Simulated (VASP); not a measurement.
# NaHg2 in VASP: work function with PBE

Aim: the work function of NaHg2 with PBE.

Everything below comes from runs of VASP 6.6.1. Logs are shortened: lines on timing, memory, paths and dates and some standing lists are left out, and cuts for length are marked.

### 1 The cell of the first run

The cell holds a slab with vacuum, 9 atoms: a = 3.230 Å, b = 5.029 Å, c = 26.614 Å, α = 90.00°, β = 90.00°, γ = 90.00°.

### 2 Work function, PBE (the (1 0 0) slab of NaHg2, cut from the database cell, not relaxed)

File INCAR:

```
SYSTEM = NaHg2
PREC = Accurate ; ENCUT = 520
EDIFF = 1E-6 ; ISMEAR = 0
SIGMA = 0.05 ; LREAL = .False.
LASPH = .True. ; NELM = 100
ALGO = Normal ; ISIF = 2
LWAVE = .False. ; LCHARG = .True.
LDIPOL = .True. ; IDIPOL = 3
DIPOL = 0.5 0.5 0.500 ; GGA = PE
LELF = .True. ; LVHAR = .True.
LVACPOTAV = .True.
```

File KPOINTS:

```
regular mesh
0
Gamma
  8 5 1
  0 0 0
```

File POSCAR:

```
NaHg2
1.0
    3.2304000000      0.0000000000      0.0000000000
    0.0000000000      5.0289992398      0.0000000000
    0.0000000000      0.0000000000     26.6139762591
Hg Na
6 3
Direct
    0.5000000000      0.0000000000      0.2818068194
    0.5000000000      0.0000000001      0.3909034097
    0.5000000000      0.5000000000      0.4454517048
    0.5000000000      0.5000000001      0.5545482952
    0.5000000000      0.0000000000      0.6090965903
    0.5000000000      0.0000000001      0.7181931806
    0.0000000000      0.5000000000      0.3363551145
    0.0000000000      0.0000000000      0.5000000000
    0.0000000000      0.5000000000      0.6636448855
```

Potentials or basis: VASP PAW PBE potentials, release 64 (Hg, Na_pv).

Launch:

```bash
cat potpaw_PBE.64/Hg/POTCAR potpaw_PBE.64/Na_pv/POTCAR > POTCAR
mpirun -np 1 vasp_std > vasp.out
```

OUTCAR:

```text
SYSTEM = NaHg2
   PREC = Accurate
   ENCUT = 520
   EDIFF = 1E-6
   ISMEAR = 0
   LREAL = .False.
   LASPH = .True.
   NELM = 100
   ISIF = 2
   GGA = PE

 ion  position               nearest neighbor table
   1  0.500  0.000  0.282-   2 2.90   7 3.32   7 3.32   7 3.32   7 3.32
   2  0.500  0.000  0.391-   3 2.90   1 2.90   3 2.90   8 3.32   8 3.32   7 3.32   7 3.32   7 3.32
                             7 3.32
   3  0.500  0.500  0.445-   2 2.90   2 2.90   4 2.90   7 3.32   7 3.32   8 3.32   8 3.32   8 3.32
                             8 3.32
   4  0.500  0.500  0.555-   5 2.90   5 2.90   3 2.90   9 3.32   9 3.32   8 3.32   8 3.32   8 3.32
                             8 3.32
   5  0.500  0.000  0.609-   4 2.90   6 2.90   4 2.90   8 3.32   8 3.32   9 3.32   9 3.32   9 3.32
                             9 3.32
   6  0.500  0.000  0.718-   5 2.90   9 3.32   9 3.32   9 3.32   9 3.32
   7  0.000  0.500  0.336-   1 3.32   1 3.32   1 3.32   1 3.32   3 3.32   3 3.32   2 3.32   2 3.32
                             2 3.32   2 3.32
   8  0.000  0.000  0.500-   2 3.32   5 3.32   2 3.32   5 3.32   4 3.32   4 3.32   3 3.32   3 3.32
                             3 3.32   3 3.32   4 3.32   4 3.32
   9  0.000  0.500  0.664-   6 3.32   6 3.32   4 3.32   4 3.32   6 3.32   6 3.32   5 3.32   5 3.32
                             5 3.32   5 3.32

  LATTYP: Found a simple orthorhombic cell.
 ALAT       =     3.2304000000
 B/A-ratio  =     1.5567729197
 C/A-ratio  =     8.2386008727

  Lattice vectors:

 A1 = (   3.2304000000,   0.0000000000,   0.0000000000)
 A2 = (   0.0000000000,   5.0289992398,   0.0000000000)
 A3 = (   0.0000000000,   0.0000000000,  26.6139762591)

Analysis of symmetry for initial positions (statically):
=====================================================================
 Subroutine PRICEL returns:
 Original cell was already a primitive cell.

 Routine SETGRP: Setting up the symmetry group for a
 simple orthorhombic supercell.

 Subroutine GETGRP returns: Found  8 space group operations
 (whereof  8 operations were pure point group operations)
 out of a pool of  8 trial point group operations.

The static configuration has the point symmetry D_2h.

Analysis of symmetry for dynamics (positions and initial velocities):
=====================================================================
 Subroutine PRICEL returns:
 Original cell was already a primitive cell.

 Routine SETGRP: Setting up the symmetry group for a
 simple orthorhombic supercell.

 Subroutine GETGRP returns: Found  8 space group operations
 (whereof  8 operations were pure point group operations)
 out of a pool of  8 trial point group operations.

The dynamic configuration has the point symmetry D_2h.

 Subroutine INISYM returns: Found  8 space group operations
 (whereof  8 operations are pure point group operations),
 and found     1 'primitive' translations

----------------------------------------------------------------------------------------

                                     Primitive cell

  volume of cell :     432.3621

  direct lattice vectors                    reciprocal lattice vectors
     3.230400000  0.000000000  0.000000000     0.309559188  0.000000000  0.000000000
     0.000000000  5.028999240  0.000000000     0.000000000  0.198846719  0.000000000
     0.000000000  0.000000000 26.613976259     0.000000000  0.000000000  0.037574243

  length of vectors
     3.230400000  5.028999240 26.613976259     0.309559188  0.198846719  0.037574243

  position of ions in fractional coordinates (direct lattice)
     0.500000000  0.000000000  0.281806819
     0.500000000  0.000000000  0.390903410
     0.500000000  0.500000000  0.445451705
     0.500000000  0.500000000  0.554548295
     0.500000000  0.000000000  0.609096590
     0.500000000  0.000000000  0.718193181
     0.000000000  0.500000000  0.336355115
     0.000000000  0.000000000  0.500000000
     0.000000000  0.500000000  0.663644885

  ion indices of the primitive-cell ions
   primitive index   ion index
                 1           1
                 2           2
                 3           3
                 4           4
                 5           5
                 6           6
                 7           7
                 8           8
                 9           9

----------------------------------------------------------------------------------------

 KPOINTS: regular mesh

Automatic generation of k-mesh.
 Grid dimensions read from file:
 generate k-points for:    8    5    1

 Generating k-lattice:

  Cartesian coordinates                     Fractional coordinates (reciprocal lattice)
     0.038694898  0.000000000  0.000000000     0.125000000  0.000000000  0.000000000
     0.000000000  0.039769344  0.000000000     0.000000000  0.200000000  0.000000000
     0.000000000  0.000000000  0.037574243     0.000000000  0.000000000  1.000000000

  Length of vectors
     0.038694898  0.039769344  0.037574243

  Shift w.r.t. Gamma in fractional coordinates (k-lattice)
     0.000000000  0.000000000  0.000000000

 Subroutine IBZKPT returns following result:
 ===========================================

 Found     15 irreducible k-points:

 Following reciprocal coordinates:
            Coordinates               Weight
  0.000000  0.000000  0.000000      1.000000
  0.125000  0.000000  0.000000      2.000000
  0.250000  0.000000  0.000000      2.000000
  0.375000  0.000000  0.000000      2.000000
  0.500000  0.000000  0.000000      1.000000
  0.000000  0.200000  0.000000      2.000000
  0.125000  0.200000  0.000000      4.000000
  0.250000  0.200000  0.000000      4.000000
  0.375000  0.200000  0.000000      4.000000
  0.500000  0.200000  0.000000      2.000000
  0.000000  0.400000  0.000000      2.000000
  0.125000  0.400000  0.000000      4.000000
  0.250000  0.400000  0.000000      4.000000
  0.375000  0.400000  0.000000      4.000000
  0.500000  0.400000  0.000000      2.000000
   k-points           NKPTS =     15   k-points in BZ     NKDIM =     15   number of bands    NBANDS=     55
   number of dos      NEDOS =    301   number of ions     NIONS =      9
   total plane-waves  NPLWV = 192000
   dimension x,y,z NGX =    24 NGY =   40 NGZ =  200
   dimension x,y,z NGXF=    48 NGYF=   80 NGZF=  400
   ions per type =               6   3
   NGX,Y,Z   is equivalent  to a cutoff of  12.35, 13.22, 12.49 a.u.
   NGXF,Y,Z  is equivalent  to a cutoff of  24.70, 26.45, 24.99 a.u.
 SYSTEM =  NaHg2
   PREC   = accura    normal or accurate (medium, high low for compatibility)
   ISTART =      0    job   : 0-new  1-cont  2-samecut
   ICHARG =      2    charge: 1-file 2-atom 10-const
   ISPIN  =      1    spin polarized calculation?
   LNONCOLLINEAR =      F non collinear calculations
   LSORBIT =      F    spin-orbit coupling
   LASPH  =      T    aspherical Exc in radial PAW
   ENCUT  =  520.0 eV  38.22 Ry    6.18 a.u.   6.01  9.35 49.48*2*pi/ulx,y,z
   NELM   =    100;   NELMIN=  2; NELMDL= -5     # of ELM steps
   EDIFF  = 0.1E-05   stopping-criterion for ELM
   LREAL  =      F    real-space projection
   EDIFFG = 0.1E-04   stopping-criterion for IOM
   NSW    =      0    number of steps for IOM
   IBRION =     -1    ionic relax: 0-MD 1-quasi-New 2-CG
   NFREE  =      0    steps in history (QN), initial steepest desc. (CG)
   ISIF   =      2    stress and relaxation
   ISYM   =      2    0-nonsym 1-usesym 2-fastsym
   POTIM  = 0.5000    time-step for ionic-motion
   TEBEG  =    0.0;   TEEND  =   0.0 temperature during run
   PSTRESS=    0.0 pullay stress
   NELECT =      93.0000    total number of electrons
   NUPDOWN=      -1.0000    fix difference up-down
   EMIN   =  10.00;   EMAX   =-10.00  energy-range for DOS
   EFERMI =   0.00;   METHOD = LEGACY
   ISMEAR =     0;   SIGMA  =   0.05  broadening in eV -4-tet -1-fermi 0-gaus
   EFERMI_NEDOS =   21; number of points for ismear=-14 and -15
   IALGO  =     38    algorithm
   IMIX   =      4    mixing-type and parameters
     AMIX     =   0.40;   BMIX     =  1.00
     AMIX_MAG =   1.60;   BMIX_MAG =  1.00
  volume/ion in A,a.u.               =      48.04       324.19
  Fermi-wavevector in a.u.,A,eV,Ry     =   0.980889  1.853612 13.090758  0.962144
  Thomas-Fermi vector in A             =   2.111854
   LORBIT       =      0    0 simple, 1 ext, 2 COOP (PROOUT), +10 PAW based schemes
   GGA     = PE    functional components
   LHFCALC =     F    Hartree Fock is set to
   AEXX    =    0.0000 exact exchange contribution
   IVDW    =     0    specifies the selected vdW correction
   LEPSILON=     F    determine dielectric tensor
   LRPA    =     F    only Hartree local field effects (RPA)
 non-spin polarized calculation
 Gauss-broadening in eV      SIGMA  =   0.05
  energy-cutoff  :      520.00
  volume of cell :      432.36
 maximum number of plane-waves:     11704
   NGX = 13   NGY = 19   NGZ = 99

 dipolmoment           0.000000      0.000000     -0.000000 electrons x Angstroem

 number of electron      92.9999984 magnetization

 dipolmoment           0.000000      0.000000      0.000000 electrons x Angstroem

 Free energy of the ion-electron system (eV)
  ---------------------------------------------------
  ext. energy  EPLUGINS =         0.00000000
  ---------------------------------------------------
  free energy    TOTEN  =        -6.13394222 eV

  energy without entropy =       -6.12816607  energy(sigma->0) =       -6.13105415

 E-fermi :  -0.5976     XC(G=0):  -5.4343

 val. band max:       -0.6177601078   @ k =   0.5000   0.2000   0.0000
 cond. band min:      -0.5869850915   @ k =   0.3750   0.4000   0.0000
 fundamental gap:      0.0307750164
 Fermi energy:        -0.5976035520

 k-point     1 :       0.0000    0.0000    0.0000
  band No.  band energies     occupation
      1     -25.5305      2.00000
      2     -25.5305      2.00000
      3     -25.5226      2.00000
      4     -25.5226      2.00000
      5     -25.5202      2.00000
      6     -25.5201      2.00000
[... 47 lines left out ...]
     54       2.5697      0.00000
[... 811 lines left out ...]
     54       1.2967      0.00000
     55       1.9998      0.00000

------------------------ aborting loop because EDIFF is reached ----------------------------------------

  FORCE on cell =-STRESS in cart. coord.  units (eV):
  Direction    XX          YY          ZZ          XY          YZ          ZX
  --------------------------------------------------------------------------------------
  -------------------------------------------------------------------------------------
  Total        3.3671285      2.4643239      4.4601081     -0.0000000      0.0000000      0.0000000
  in kB       12.4773581      9.1318914     16.5275444     -0.0000000      0.0000000      0.0000000
  external PRESSURE =      12.7122646 kB  Pullay stress =       0.0000000 kB

 VOLUME and BASIS-vectors are now :
 -----------------------------------------------------------------------------
  energy-cutoff  :      520.00
  volume of cell :      432.36
      direct lattice vectors                 reciprocal lattice vectors
     3.230400000  0.000000000  0.000000000     0.309559188  0.000000000  0.000000000
     0.000000000  5.028999240  0.000000000     0.000000000  0.198846719  0.000000000
     0.000000000  0.000000000 26.613976259     0.000000000  0.000000000  0.037574243

 POSITION                                       TOTAL-FORCE (eV/Angst)
 -----------------------------------------------------------------------------------
      1.61520      0.00000      7.50000         0.000000     -0.000000     -0.495484
      1.61520      0.00000     10.40349         0.000000      0.000000      0.177692
      1.61520      2.51450     11.85524         0.000000      0.000000      0.040695
      1.61520      2.51450     14.75874         0.000000     -0.000000     -0.040695
      1.61520      0.00000     16.21048         0.000000     -0.000000     -0.177692
      1.61520      0.00000     19.11398         0.000000      0.000000      0.495484
      0.00000      2.51450      8.95175         0.000000      0.000000      0.004521
      0.00000      0.00000     13.30699         0.000000      0.000000      0.000000
      0.00000      2.51450     17.66223         0.000000      0.000000     -0.004521
 -----------------------------------------------------------------------------------
    total drift:                                0.000000     -0.000001      0.000000

  FREE ENERGIE OF THE ION-ELECTRON SYSTEM (eV)
  ---------------------------------------------------
  free  energy   TOTEN  =        -6.1339422239 eV

  energy  without entropy=       -6.1281660698  energy(sigma->0) =       -6.13105415

 vacuum level on the upper side and lower side of the slab         3.284         3.284
```

It took 7 min on 1 thread of Intel Xeon Platinum 8259CL at 2.50GHz (Skylake/Cascade Lake), shared host; peak memory 0.62 GiB.

Results:

```yaml
Free_energy: -6.1339 eV
Largest_force: 0.495 eV/Å
Band_gap_on_the_k_mesh: none (metal or under the smearing width)
Work_function_of_the_upper_face: 3.88 eV
Work_function_of_the_lower_face: 3.88 eV
```

Forces in eV/Å, atoms in the order of the input:
```
Hg   0.000  0.000 -0.495
Hg   0.000  0.000  0.178
Hg   0.000  0.000  0.041
Hg   0.000  0.000 -0.041
Hg   0.000  0.000 -0.178
Hg   0.000  0.000  0.495
Na   0.000  0.000  0.005
Na   0.000  0.000  0.000
Na   0.000  0.000 -0.005
```
